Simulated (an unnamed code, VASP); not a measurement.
# Cross-check of HfS2 between VASP and the unnamed code, part 2 of 2

Aim: how closely do two programs agree when they are given the same cell, functional and k mesh? The cell is taken from a series of runs on this material, whose earlier steps may have relaxed, scaled, displaced or heated it; both programs get it as it stands.

VASP 6.6.1 and the unnamed code.

So far: The starting structure; VASP: zone-centre phonons, PBEsol with D3(BJ).

## 3. The unnamed code: zone-centre phonons, PBEsol with D3(BJ)

Level of this step: the unnamed code beside VASP: Kohn-Sham DFT, plane waves, PBEsol with D3(BJ) (unnamed code).

The unnamed code runs on its PAW soft_1 files.

The same cell, functional, mesh and smearing now go to the unnamed code, which takes its cutoff from its data sets.

input.yaml

```yaml
crystal:
  lattice:
    - [3.514621765, 0.0, 0.0]
    - [-1.7573108825, 3.0437517331, 0.0]
    - [0.0, 0.0, 5.4544749131]
  atoms:
    - { symbol: S, position: [0.6666666667, 0.3333333333, 0.7309209311] }
    - { symbol: S, position: [0.3333333333, 0.6666666667, 0.2690790689] }
    - { symbol: Hf, position: [0.0, 0.0, 0.0] }
kpoints:
  mp_grid: { grid: [15, 15, 8] }
hamiltonian:
  xc: pbesol
  dispersion: d3bj
  pseudopotentials: { kind: paw, paw: { folder: soft_1 }, xc_functional: pbe }
scf:
  occupations: { method: gaussian, width: 0.02 }
output:
  eigenvalues: true
phonons:
  method: dfpt
  dielectric: true
  rigid_motions: translations
```

Command:

```sh
$ dft run input.yaml --threads 4 --pin off --max-ram 10240MiB --backend cpu --events-out ev --progress --plain --runs-dir out
```

Numbers of over 12 decimals in the logs are rounded to 6 here.

Log:

```text
Engine: dft, x86_64-unknown-linux-gnu
Pseudopotentials: kind: paw
Pseudopotential: S, paw, valence charge 6, recommended cutoff 420 eV (normal), soft_1/S.paw
Pseudopotential: Hf, paw, valence charge 26, recommended cutoff 420 eV (normal), soft_1/Hf.paw
Functional definition: PBEsol
  exchange = pbesol_x
  correlation = pbesol_c
Crystal: 3 atoms, lattice volume = 58.350 Å³
Basis set: ecut = 420 eV, 1105 PW (Γ), exchange–correlation on 48×48×80 points (8 copies of the dense FFT grid, shifted against one another)
Bands: 23, of which v1, the nominal top of the filled ones, is band 19 counted from 1 (18 counted from 0)
Symmetry: 12 space group operations
k-points: 488 of 1800 (irreducible under 2 space group operations, time reversal used)
Non-local potential: S, projectors of the file, l = 0: 2, l = 1: 2, l = 2: 1
Non-local potential: Hf, projectors of the file, l = 0: 3, l = 1: 2, l = 2: 2, l = 3: 3
PAW form: soft (Blöchl's): semilocal exchange-correlation on the pseudo side does not see the compensation charge
PAW frozen core: S, regenerated for the run's functional, and the local potential with it (the file was generated under x = pbe(κ = 0.804, μ = 0.219515), c = pbe(β = 0.066725))
PAW frozen core: Hf, regenerated for the run's functional, and the local potential with it (the file was generated under x = pbe(κ = 0.804, μ = 0.219515), c = pbe(β = 0.066725))
PAW one-centre angular grid: S, 110 points (default); XC on 64 Gauss nodes
PAW one-centre angular grid: Hf, 590 points (default); XC on 64 Gauss nodes
Initial density: superposition of atomic densities (chi_scale 0.1, normalization cell, long waves kept (reshape's long-wave potential 0.04 eV rms))
Initial wavefunctions: pseudopotential atomic-orbital guess
Functional: x = pbesol(κ = 0.804, μ = 0.123457), c = pbesol(β = 0.046)
SCF iter   1: F=—  HF=-17376.444412 eV  |F-HF|=—  |Δ(HF+E_count)|=         —  Δρ=7.34e-2  dr2=1.03e1  ethr=3.10e-3  ⟨swp⟩=6.1  Hψ=53319  notcnv=0
preconditioner: auto → Kerker (q_TF=auto, 2.540 Å⁻¹)  [metal: Δε(μ)=0.009 eV  Ē_g=12.493 eV  σ=0.020 eV  W_gap=0.25  n_scr=22 (ndim 8)  ℏωp=26.6 eV  f_vac=0.001  D(μ)=0.69/eV (n_scr^D=2)]
SCF iter   2: F=—  HF=-17374.975813 eV  |F-HF|=—  |Δ(HF+E_count)|=    1.47e0  Δρ=3.44e-2  dr2=2.54e0  ethr=3.10e-3  ⟨swp⟩=3.0  Hψ=26160  notcnv=0  defer=7
preconditioner: auto → Resta (q_TF=auto, 2.540 Å⁻¹)  ε∞=6.0  [insulator: Δε(μ)=0.047 eV  Ē_g=11.966 eV  σ=0.020 eV  W_gap=0.87  n_scr=22 (ndim 8)  ℏωp=26.6 eV  f_vac=0.000  D(μ)=0.04/eV (n_scr^D=0)  ε∞_Penn≈6.0]
SCF iter   3: F=—  HF=-17374.430200 eV  |F-HF|=—  |Δ(HF+E_count)|=   5.46e-1  Δρ=1.39e-2  dr2=3.07e-1  ethr=3.10e-3  ⟨swp⟩=3.0  Hψ=21497  notcnv=0  defer=7
SCF iter   4: F=—  HF=-17374.311763 eV  |F-HF|=—  |Δ(HF+E_count)|=   1.18e-1  Δρ=7.65e-3  dr2=5.13e-2  ethr=8.09e-4  ⟨swp⟩=3.0  Hψ=25482  notcnv=0
SCF iter   5: F=—  HF=-17374.305131 eV  |F-HF|=—  |Δ(HF+E_count)|=   6.63e-3  Δρ=2.71e-3  dr2=5.27e-3  ethr=1.35e-4  ⟨swp⟩=2.1  Hψ=19916  notcnv=0
SCF iter   6: F=—  HF=-17374.305070 eV  |F-HF|=—  |Δ(HF+E_count)|=   6.14e-5  Δρ=6.08e-4  dr2=2.78e-4  ethr=1.39e-5  ⟨swp⟩=2.0  Hψ=20180  notcnv=0
SCF iter   7: F=—  HF=-17374.305367 eV  |F-HF|=—  |Δ(HF+E_count)|=   2.97e-4  Δρ=1.73e-4  dr2=2.49e-5  ethr=7.32e-7  ⟨swp⟩=2.0  Hψ=20564  notcnv=0
SCF iter   8: F=—  HF=-17374.305376 eV  |F-HF|=—  |Δ(HF+E_count)|=   9.22e-6  Δρ=4.59e-5  dr2=1.30e-6  ethr=6.55e-8  ⟨swp⟩=2.0  Hψ=18488  notcnv=0
SCF iter   9: F=—  HF=-17374.305377 eV  |F-HF|=—  |Δ(HF+E_count)|=   8.48e-7  Δρ=1.51e-5  dr2=2.13e-7  ethr=3.41e-9  ⟨swp⟩=2.2  Hψ=21144  notcnv=0
SCF iter  10: F=—  HF=-17374.305377 eV  |F-HF|=—  |Δ(HF+E_count)|=   9.17e-8  Δρ=2.80e-6  dr2=5.43e-9  ethr=5.61e-10  ⟨swp⟩=2.0  Hψ=18548  notcnv=0
SCF iter  11: F=—  HF=-17374.305377 eV  |F-HF|=—  |Δ(HF+E_count)|=   4.12e-9  Δρ=8.19e-7  dr2=4.40e-10  ethr=1.43e-11  ⟨swp⟩=2.5  Hψ=20111  notcnv=0
SCF iter  12: F=-17374.305377 eV  HF=-17374.305377 eV  |F-HF|=5.09e-11  |Δ(HF+E_count)|=  8.00e-11  Δρ=1.94e-7  dr2=3.24e-11  ethr=1.00e-12  ⟨swp⟩=8.2  Hψ=64584  notcnv=0
the search or the solves at the SCF's close seem to have found levels that the self-consistency loop had missed (the run counts 2). By its estimate they hold under 1e-12 electrons; where the run keeps them, the occupations were computed again with them
SCF 1 converged in 12 iterations: F = -17374.305377 eV  dr2 = 3.24e-11
  greatest PAW one-centre occupation: 0.998 electrons in one spin orbital (limit 2), on the Hf atom at site 2 (counted from 0), in its partial waves of l = 0
NSCF: frozen V_eff on 177 k-points
DFPT response loops at Γ: preconditioner auto → Resta (q_TF=auto, 2.540 Å⁻¹)  ε∞=16.4 (no band partly filled); β = 1.00, the filter's whole step (`scf.mixing.beta` (0.50) is not read by the response loops at its default; to damp them type it under 1.00, their step now; it binds the ground state too); Broyden in place of MSR1
── the response to a field inside a basis, on 16×16×8 k-points: an SCF that follows is theirs, and a resumed run solves both again ──
Bands: 20, of which v1, the nominal top of the filled ones, is band 19 counted from 1 (18 counted from 0)
k-points: 544 of 2048 (irreducible under 4 space group operations)
Initial density: handed on by an earlier stage of this run
Initial wavefunctions: pseudopotential atomic-orbital guess (no wavefunctions were taken with the density)
Eigensolver: Dense (544 Hₖ)
SCF iter   1: F=—  HF=-17374.301391 eV  |F-HF|=—  |Δ(HF+E_count)|=         —  Δρ=9.72e-5  dr2=7.99e-7  ethr=1.00e-1
preconditioner: auto → Resta (q_TF=auto, 2.540 Å⁻¹)  ε∞=8.2  [insulator: Δε(μ)=0.343 eV  Ē_g=9.890 eV  σ=0.020 eV  W_gap=1.00  n_scr=22 (ndim 8)  ℏωp=26.6 eV  f_vac=0.014  D(μ)=0.00/eV (n_scr^D=0)  ε∞_Penn≈8.2]
SCF iter   2: F=—  HF=-17374.301389 eV  |F-HF|=—  |Δ(HF+E_count)|=   1.14e-6  Δρ=7.11e-5  dr2=1.45e-6  ethr=2.10e-9
SCF iter   3: F=—  HF=-17374.301389 eV  |F-HF|=—  |Δ(HF+E_count)|=   2.43e-9  Δρ=3.52e-5  dr2=1.99e-7  ethr=2.10e-9
SCF iter   4: F=-17374.301390 eV  HF=-17374.301390 eV  |F-HF|=9.82e-9  |Δ(HF+E_count)|=   8.28e-8  Δρ=1.44e-5  dr2=4.02e-8  ethr=5.25e-10
SCF 1 converged in 4 iterations: F = -17374.301390 eV  dr2 = 4.02e-8
DFPT response loops at Γ: preconditioner auto → Resta (q_TF=auto, 2.540 Å⁻¹)  ε∞=13.2 (no band partly filled); β = 1.00, the filter's whole step (`scf.mixing.beta` (0.50) is not read by the response loops at its default; to damp them type it under 1.00, their step now; it binds the ground state too); Broyden in place of MSR1
SCF converged after 12 iterations
Free energy (F): -17374.305377 eV
Harris-Foulkes:  -17374.305377 eV  (|F-HF|=5.09e-11)
Internal energy: -17374.305377 eV  (E = F + TS)
E sigma→0 (E₀):  -17374.305377 eV
Fermi energy:    11.126827 eV
--- Per-component energies (eV) ---
  E_band       = -150.915088
  E_kinetic    = 620.828848
  E_local      = -8813.811055  (includes V_loc(G=0)·N_el)
  E_nonlocal   = 137.568712
  E_hartree    = 4204.548528
  E_xc         = -441.733223
  E_vxc        = -421.270762  (∫ρ·V_xc dr)
  E_paw        = -8762.053470  (= ΣΔE_a)
  E_vpaw       = -83.328419  (= ΣTr[D̂ρ^β])
  E_aug_tail   = 0.000087  (compensation charges beyond the density's cutoff)
  E_ewald      = -4319.974077
  E_disp       = -1.054682  (pairwise vdW)
  E_core_change = 1.374955  (= ΣΔE_core)
  E_smearing   = -0.000000  (= −TS)
  E_closure    = -0.000000  (closes the sum)
  Σ components = -17374.305377   (vs F -17374.305377, Δ=0.00e0)
--- Band table (eV; the first three rows and the last of 488) ---
  k-point 0: bands = [... 15 lower, 7.6733, 10.6212, 10.6212, 11.0167, 12.5049, 12.5049, 12.8985, 15.6291]
  k-point 1: bands = [... 15 lower, 7.6887, 10.5654, 10.5654, 10.5879, 12.4888, 12.4888, 13.0541, 15.7556]
  k-point 2: bands = [... 15 lower, 7.7272, 9.6886, 10.4351, 10.4351, 12.4490, 12.4490, 13.2370, 16.0818]
  k-point 487: bands = [... 15 lower, 7.1950, 7.8249, 8.1939, 9.0761, 12.8672, 13.6044, 15.0441, 16.0049]
--- Phonons (Γ-DFPT): 4 representative perturbations + reference, on 488 of 1800 k-points (Σ response iterations 13) ---
  k mesh reduced under 2 symmetry operations, with k and −k counted as one. Each operation leaves every solved perturbation unchanged. A smaller set is not considered because the run solves the response to a homogeneous field
  ASR residual: 1.309e-4 → 0.000e0 eV/Å²; symmetrization residual: 5.685e-5 eV/Å²
  pairwise dispersion correction: d3bj (s6 = 1.0, s8 = 2.9491, a1 = 0.4466, a2_bohr = 6.1742), with the weights of each atom's references fixed at the reference crystal's, and the forces and stress that the weights' published response gives there kept as a pressure on the atom's counted neighbours (hamiltonian.dispersion)
  ASR residual per site (eV/Å²): 1.31e-4 1.31e-4 1.06e-4
  Γ frequencies (cm⁻¹): 0.00 0.00 0.00 165.53 165.53 267.81 267.81 318.96 352.41
  ε∞ (high-frequency dielectric tensor):
       13.162987     0.000000     0.000000
       -0.000000    13.162987     0.000000
        0.000000     0.000000     8.668803
  ε⁰ (static dielectric tensor: ions relaxed, cell fixed):
       43.410538    -0.000000     0.000000
       -0.000000    43.410538     0.000000
        0.000000     0.000000     9.697040
  ε⁰ − ε∞ (ionic part):
       30.247551    -0.000000     0.000000
       -0.000000    30.247551     0.000000
        0.000000     0.000000     1.028237
  softest optical mode at Γ: 165.53 cm⁻¹; the repairs (sum rule, projections) moved no ω² at Γ by more than (2.33 cm⁻¹)²
  Born effective charges Z* (e; rows j = field, columns β = displacement):
    site 0:
        -3.40450   -0.00000   -0.00000
        -0.00000   -3.40450   -0.00000
        -0.00000   -0.00000   -1.20952
    site 1:
        -3.40450    0.00000   -0.00000
        -0.00000   -3.40450   -0.00000
        -0.00000   -0.00000   -1.20952
    site 2:
         6.80901   -0.00000    0.00000
         0.00000    6.80901    0.00000
         0.00000    0.00000    2.41905
  Z* charge neutrality: 1.144e-3 e pre-enforcement
  solved inside a basis spanned on kpoints, on 16×16×8 k-points, its susceptibility summed on 20×20×12: ε∞ is read to err by 4.2e-2, Z* by 3.1e-2 e (field_mesh: kpoints solves on kpoints); Z* is corrected for what the basis lacks
  optical modes at Γ without the LO–TO term, one row a degenerate level:
      ω (cm⁻¹)  modes    IR ((D/Å)²/amu)
        165.53      2            45.3486
        267.81      2             0.0000
        318.96      1             2.8619
        352.41      1             0.0000
  optical modes at Γ + LO–TO along q̂ = [1.0000, 0.0000, 0.0000]:
      ω (cm⁻¹)  modes    IR ((D/Å)²/amu)
        165.53      1            22.6743
        267.81      2             0.0000
[...]
optical modes at Γ + LO–TO along q̂ = [0.0000, 1.0000, 0.0000]:
      ω (cm⁻¹)  modes    IR ((D/Å)²/amu)
[...]
267.81      2             0.0000
        300.61      1            22.6743
        318.96      1             2.8619
        352.41      1             0.0000
  optical modes at Γ + LO–TO along q̂ = [0.0000, 0.0000, 1.0000]:
      ω (cm⁻¹)  modes    IR ((D/Å)²/amu)
        165.53      2            45.3486
        267.81      2             0.0000
        337.35      1             2.8619
        352.41      1             0.0000
```

Run time: 2.4 min. Hardware: 4 threads of Intel Xeon Platinum 8375C at 2.90GHz (Ice Lake), shared host; peak memory 2.7 GiB.

In the SCF lines HF is the Harris–Foulkes energy and dr2 the Hartree energy of the density residual, in eV; the loop may stop once dr2 is under the threshold and the program's other checks hold. Hψ counts applications of the Hamiltonian.

## 4. Side by side

Known differences besides the potentials themselves: the data sets hold 38 valence electrons in the unnamed code (on its PAW soft_1 files) and 22 in VASP; the cutoff is 420 eV in the unnamed code and 500 eV in VASP; the unnamed code makes its cores anew for this functional, VASP keeps those of its PBE data sets; the unnamed code takes the dispersion share of the force constants at frozen C6 weights, VASP differentiates the full forces; VASP uses finite displacements, the unnamed code perturbation theory. Total energies have different zeros and are not compared.

Compared:

```tsv
quantity	unnamed code	VASP	difference
optical mode 1 to 2 (cm⁻¹)	165.5	165.2	+0.17 %
optical mode 3 to 4 (cm⁻¹)	267.8	267.7	+0.05 %
optical mode 5 (cm⁻¹)	319.0	320.2	-0.38 %
optical mode 6 (cm⁻¹)	352.4	353.4	-0.29 %
```

Modes are paired by rising frequency, not by their patterns, so a pair may set unlike modes beside each other; they are those without the splitting of longitudinal modes.

## 5. Summary of results

| Property | Result |
| --- | --- |
| r.m.s. difference of the optical zone-centre modes, each program's sorted by frequency (zone-centre phonons, PBEsol with D3(BJ)) | 0.67 cm⁻¹ |

What this shows: The r.m.s. difference of the optical zone-centre modes, each program's sorted by frequency is 0.67 cm⁻¹ (zone-centre phonons, PBEsol with D3(BJ)). The data sets hold unlike numbers of valence electrons (38 in the unnamed code and 22 in VASP), so part of the differences may come from the potentials. How closely two codes agree says nothing of how well the functional describes the real material.

[Lines on the potential files, build, host, timing and source positions are cut from VASP's logs without a mark.]

[Logs are printed without paths, hosts, clocks, repeated set-up lines and the standing remarks that a program may print on its own settings, such as how far it seeks lower states.]

[Hosts, paths, dates, database ids (printed as entryN), source tags and the programs' standing remarks are cut or masked in the printed files.]

[VASP runs that did not converge can be left out without a line of their own.]
